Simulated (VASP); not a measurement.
# NaLi3 (P1) in VASP: notebook, part 2 of 2

VASP 6.6.1. Earlier steps stand in the parts before.

**5. Single point, PBEsol**

This run uses another cell than the first one, of 25.82 Å³/atom.

Input file INCAR:

```
SYSTEM = NaLi3
ALGO = Normal
EDIFF = 1E-6
ENCUT = 520
GGA = PS
ISIF = 2
ISMEAR = -1
LASPH = .True.
LCHARG = .False.
LREAL = .False.
LWAVE = .False.
NBANDS = 16
NELM = 60
PREC = Accurate
SIGMA = 0.05
```

Input file KPOINTS:

```
k-points
0
Gamma
  4 4 5
  0 0 0
```

Input file POSCAR:

```
NaLi3
1.0
   -2.4531349826      2.3872455314      4.5448395813
    2.3192926527     -2.4163538843      4.4926629089
    2.4465640674      2.4097929858     -4.5593436745
Na Li
1 3
Direct
    0.0080500000      0.0272500000      0.0151200000
    0.7716600000      0.2490500000      0.5212300000
    0.2498400000      0.7144700000      0.4580000000
    0.4963700000      0.4937100000      0.9888300000
```

Potentials or basis: VASP PAW PBE potentials, release 64 (Na_pv, Li_sv).

Started as:

```
$ cat potpaw_PBE.64/Na_pv/POTCAR potpaw_PBE.64/Li_sv/POTCAR > POTCAR
$ mpirun -np 1 vasp_std > vasp.out
```

OUTCAR:

```text
SYSTEM = NaLi3
   EDIFF = 1E-6
   ENCUT = 520
   GGA = PS
   ISIF = 2
   ISMEAR = -1
   LASPH = .True.
   LREAL = .False.
   NELM = 60
   PREC = Accurate

 ion  position               nearest neighbor table
   1  0.008  0.027  0.015-
   2  0.772  0.249  0.521-
   3  0.250  0.714  0.458-
   4  0.496  0.494  0.989-

  LATTYP: Found a triclinic cell.
 ALAT       =     5.6037402256
 B/A-ratio  =     0.8560469885
 C/A-ratio  =     0.8505618565
 COS(alpha) =     0.0027038463
 COS(beta)  =     0.4032195140
 COS(gamma) =     0.4341923633

  Lattice vectors:

 A1 = (   2.3192926527,  -2.4163538843,   4.4926629089)
 A2 = (   0.0065709152,  -4.7970385172,   0.0145040932)
 A3 = (   4.7658567201,  -0.0065608985,  -0.0666807656)

Analysis of symmetry for initial positions (statically):
=====================================================================
 Subroutine PRICEL returns:
 Original cell was already a primitive cell.

 Routine SETGRP: Setting up the symmetry group for a
 triclinic supercell.

 Subroutine GETGRP returns: Found  1 space group operations
 (whereof  1 operations were pure point group operations)
 out of a pool of  2 trial point group operations.

The static configuration has the point symmetry C_1 .

Analysis of symmetry for dynamics (positions and initial velocities):
=====================================================================
 Subroutine PRICEL returns:
 Original cell was already a primitive cell.

 Routine SETGRP: Setting up the symmetry group for a
 triclinic supercell.

 Subroutine GETGRP returns: Found  1 space group operations
 (whereof  1 operations were pure point group operations)
 out of a pool of  2 trial point group operations.

The dynamic configuration has the point symmetry C_1 .

[... 113 lines left out ...]
   NELECT =      16.0000    total number of electrons
   NUPDOWN=      -1.0000    fix difference up-down
   EMIN   =  10.00;   EMAX   =-10.00  energy-range for DOS
   EFERMI =   0.00;   METHOD = LEGACY
   ISMEAR =    -1;   SIGMA  =   0.05  broadening in eV -4-tet -1-fermi 0-gaus
   EFERMI_NEDOS =   21; number of points for ismear=-14 and -15
   IALGO  =     38    algorithm
   IMIX   =      4    mixing-type and parameters
     AMIX     =   0.40;   BMIX     =  1.00
     AMIX_MAG =   1.60;   BMIX_MAG =  1.00
  volume/ion in A,a.u.               =      25.82       174.25
  Fermi-wavevector in a.u.,A,eV,Ry     =   0.879230  1.661503 10.517912  0.773045
  Thomas-Fermi vector in A             =   1.999425
   LORBIT       =      0    0 simple, 1 ext, 2 COOP (PROOUT), +10 PAW based schemes
   GGA     = PS    functional components
   LHFCALC =     F    Hartree Fock is set to
   AEXX    =    0.0000 exact exchange contribution
   IVDW    =     0    specifies the selected vdW correction
   LEPSILON=     F    determine dielectric tensor
   LRPA    =     F    only Hartree local field effects (RPA)
 non-spin polarized calculation
  energy-cutoff  :      520.00
  volume of cell :      103.29
 maximum number of plane-waves:      2804
   NGX = 21   NGY = 21   NGZ = 21

 number of electron      16.0000003 magnetization

 Free energy of the ion-electron system (eV)
  ---------------------------------------------------
  ext. energy  EPLUGINS =         0.00000000
  ---------------------------------------------------
  free energy    TOTEN  =        -7.11609188 eV

  energy without entropy =       -7.10053307  energy(sigma->0) =       -7.10831247

 E-fermi :   0.3051     XC(G=0):  -6.7259

 val. band max:        0.2906758211   @ k =   0.2500  -0.0000   0.4000
 cond. band min:       0.3193641839   @ k =  -0.0000   0.2500   0.4000
 fundamental gap:      0.0286883628
 Fermi energy:         0.3051478006

 k-point     1 :       0.0000    0.0000    0.0000
  band No.  band energies     occupation
      1     -46.0555      2.00000
      2     -46.0433      2.00000
      3     -45.9908      2.00000
      4     -23.8902      2.00000
      5     -23.8832      2.00000
      6     -23.8788      2.00000
[... 433 lines left out ...]
      3     -45.9909      2.00000
      4     -23.8902      2.00000
      5     -23.8844      2.00000
      6     -23.8788      2.00000
[... 8 lines left out ...]
     15       6.7713      0.00000
     16       6.9036      0.00000

 [... further k-points ...]
[... 5 lines left out ...]
  --------------------------------------------------------------------------------------
  -------------------------------------------------------------------------------------
  Total       -0.4108604     -0.3706149     -0.4077386      0.0079813      0.0112784      0.3703642
  in kB       -6.3733443     -5.7490482     -6.3249173      0.1238074      0.1749533      5.7451593
  external PRESSURE =      -6.1491033 kB  Pullay stress =       0.0000000 kB

 VOLUME and BASIS-vectors are now :
 -----------------------------------------------------------------------------
  energy-cutoff  :      520.00
  volume of cell :      103.29
      direct lattice vectors                 reciprocal lattice vectors
    -2.453134983  2.387245531  4.544839581     0.001845380  0.208801149  0.111349883
     2.319292653 -2.416353884  4.492662909     0.211418715  0.000633627  0.113783119
     2.446564067  2.409792986 -4.559343674     0.210166209  0.208761276  0.003784877

 POSITION                                       TOTAL-FORCE (eV/Angst)
 -----------------------------------------------------------------------------------
      0.08045     -0.01019      0.09007        -0.208946      0.040194     -0.143050
     -0.04014      2.49641      2.24950        -0.059648     -0.127245      0.055109
      2.16470     -0.02630      2.25718         0.241142      0.042020      0.079460
      2.34663      2.37485     -0.03442         0.027452      0.045031      0.008481
 -----------------------------------------------------------------------------------
    total drift:                                0.000367      0.000466      0.000637

  FREE ENERGIE OF THE ION-ELECTRON SYSTEM (eV)
  ---------------------------------------------------
  free  energy   TOTEN  =        -7.1160918789 eV

  energy  without entropy=       -7.1005330651  energy(sigma->0) =       -7.10831247
```

stdout:

```text
POSCAR found type information on POSCAR NaLi
 POSCAR found :  2 types and       4 ions
 scaLAPACK will be used
 -----------------------------------------------------------------------------
|                                                                             |
|                                                                             |
|     You enforced a specific xc type in the INCAR file but a different       |
|     I HOPE YOU KNOW WHAT YOU ARE DOING!                                     |
|                                                                             |
 -----------------------------------------------------------------------------

 LDA part: xc-table for (Slater+PW92), standard interpolation
 POSCAR, INCAR and KPOINTS ok, starting setup
 FFT: planning ... GRIDC
 FFT: planning ... GRID_SOFT
 FFT: planning ... GRID
 WAVECAR not read
 entering main loop
```

Wall time 71 s (1 thread of Intel Xeon 8259CL, shared host); peak memory 0.27 GiB.

Results:

| Property | Result |
| --- | --- |
| Free energy | -7.1161 eV |
| Largest force | 0.257 eV/Å |
| Band gap on the k mesh | zero (bands 8 and 9 overlap by 2.82 eV) |

Forces in eV/Å, atoms in the order of the input:
```
Na  -0.209  0.040 -0.143
Li  -0.060 -0.127  0.055
Li   0.241  0.042  0.079
Li   0.027  0.045  0.008
```

Caveat: the k points lie up to 0.36 Å⁻¹ apart, too coarse for converged energies and pressures of a metal; the cutoff is under 1.25 times the usual one of these potentials, so pressure, stress and relaxed cells hold a basis-set (Pulay) error; the PAW data sets were made with another functional, which shifts forces and pressure a little.

**6. The runs side by side**

| cell | gap on the mesh (eV) | largest force (eV/Å) |
| --- | --- | --- |
| a = 5.680, b = 5.594, c = 5.698 Å, angles 130.2, 130.2, 73.7°, 4 atoms, atomic positions A | none | 0.28 |
| a = 5.680, b = 5.594, c = 5.698 Å, angles 130.2, 130.2, 73.7°, 4 atoms, atomic positions B | none | 0.25 |
| a = 5.671, b = 5.585, c = 5.689 Å, angles 130.2, 130.2, 73.7°, 4 atoms, atomic positions C | none | 0.26 |
| a = 5.690, b = 5.604, c = 5.708 Å, angles 130.2, 130.2, 73.7°, 4 atoms, atomic positions C | none | 0.26 |

Alike in all rows: task single point; level PBEsol; potentials or basis VASP PAW PBE potentials, release 64 (Na_pv, Li_sv); no spin polarisation; k mesh 4 × 4 × 5; cutoff (eV) 520; smearing fermi-dirac 0.05 eV.

Caveats: all runs use coarse meshes; the cutoff is under 1.25 times the usual one of these potentials, so pressure, stress and relaxed cells hold a basis-set (Pulay) error; the PAW data sets were made with another functional, which shifts forces and pressure a little.

Total energies depend on the potentials used, so only differences within one code and one set of settings carry meaning.

The gap in the log of VASP goes by the Fermi energy; the results here count the filled bands.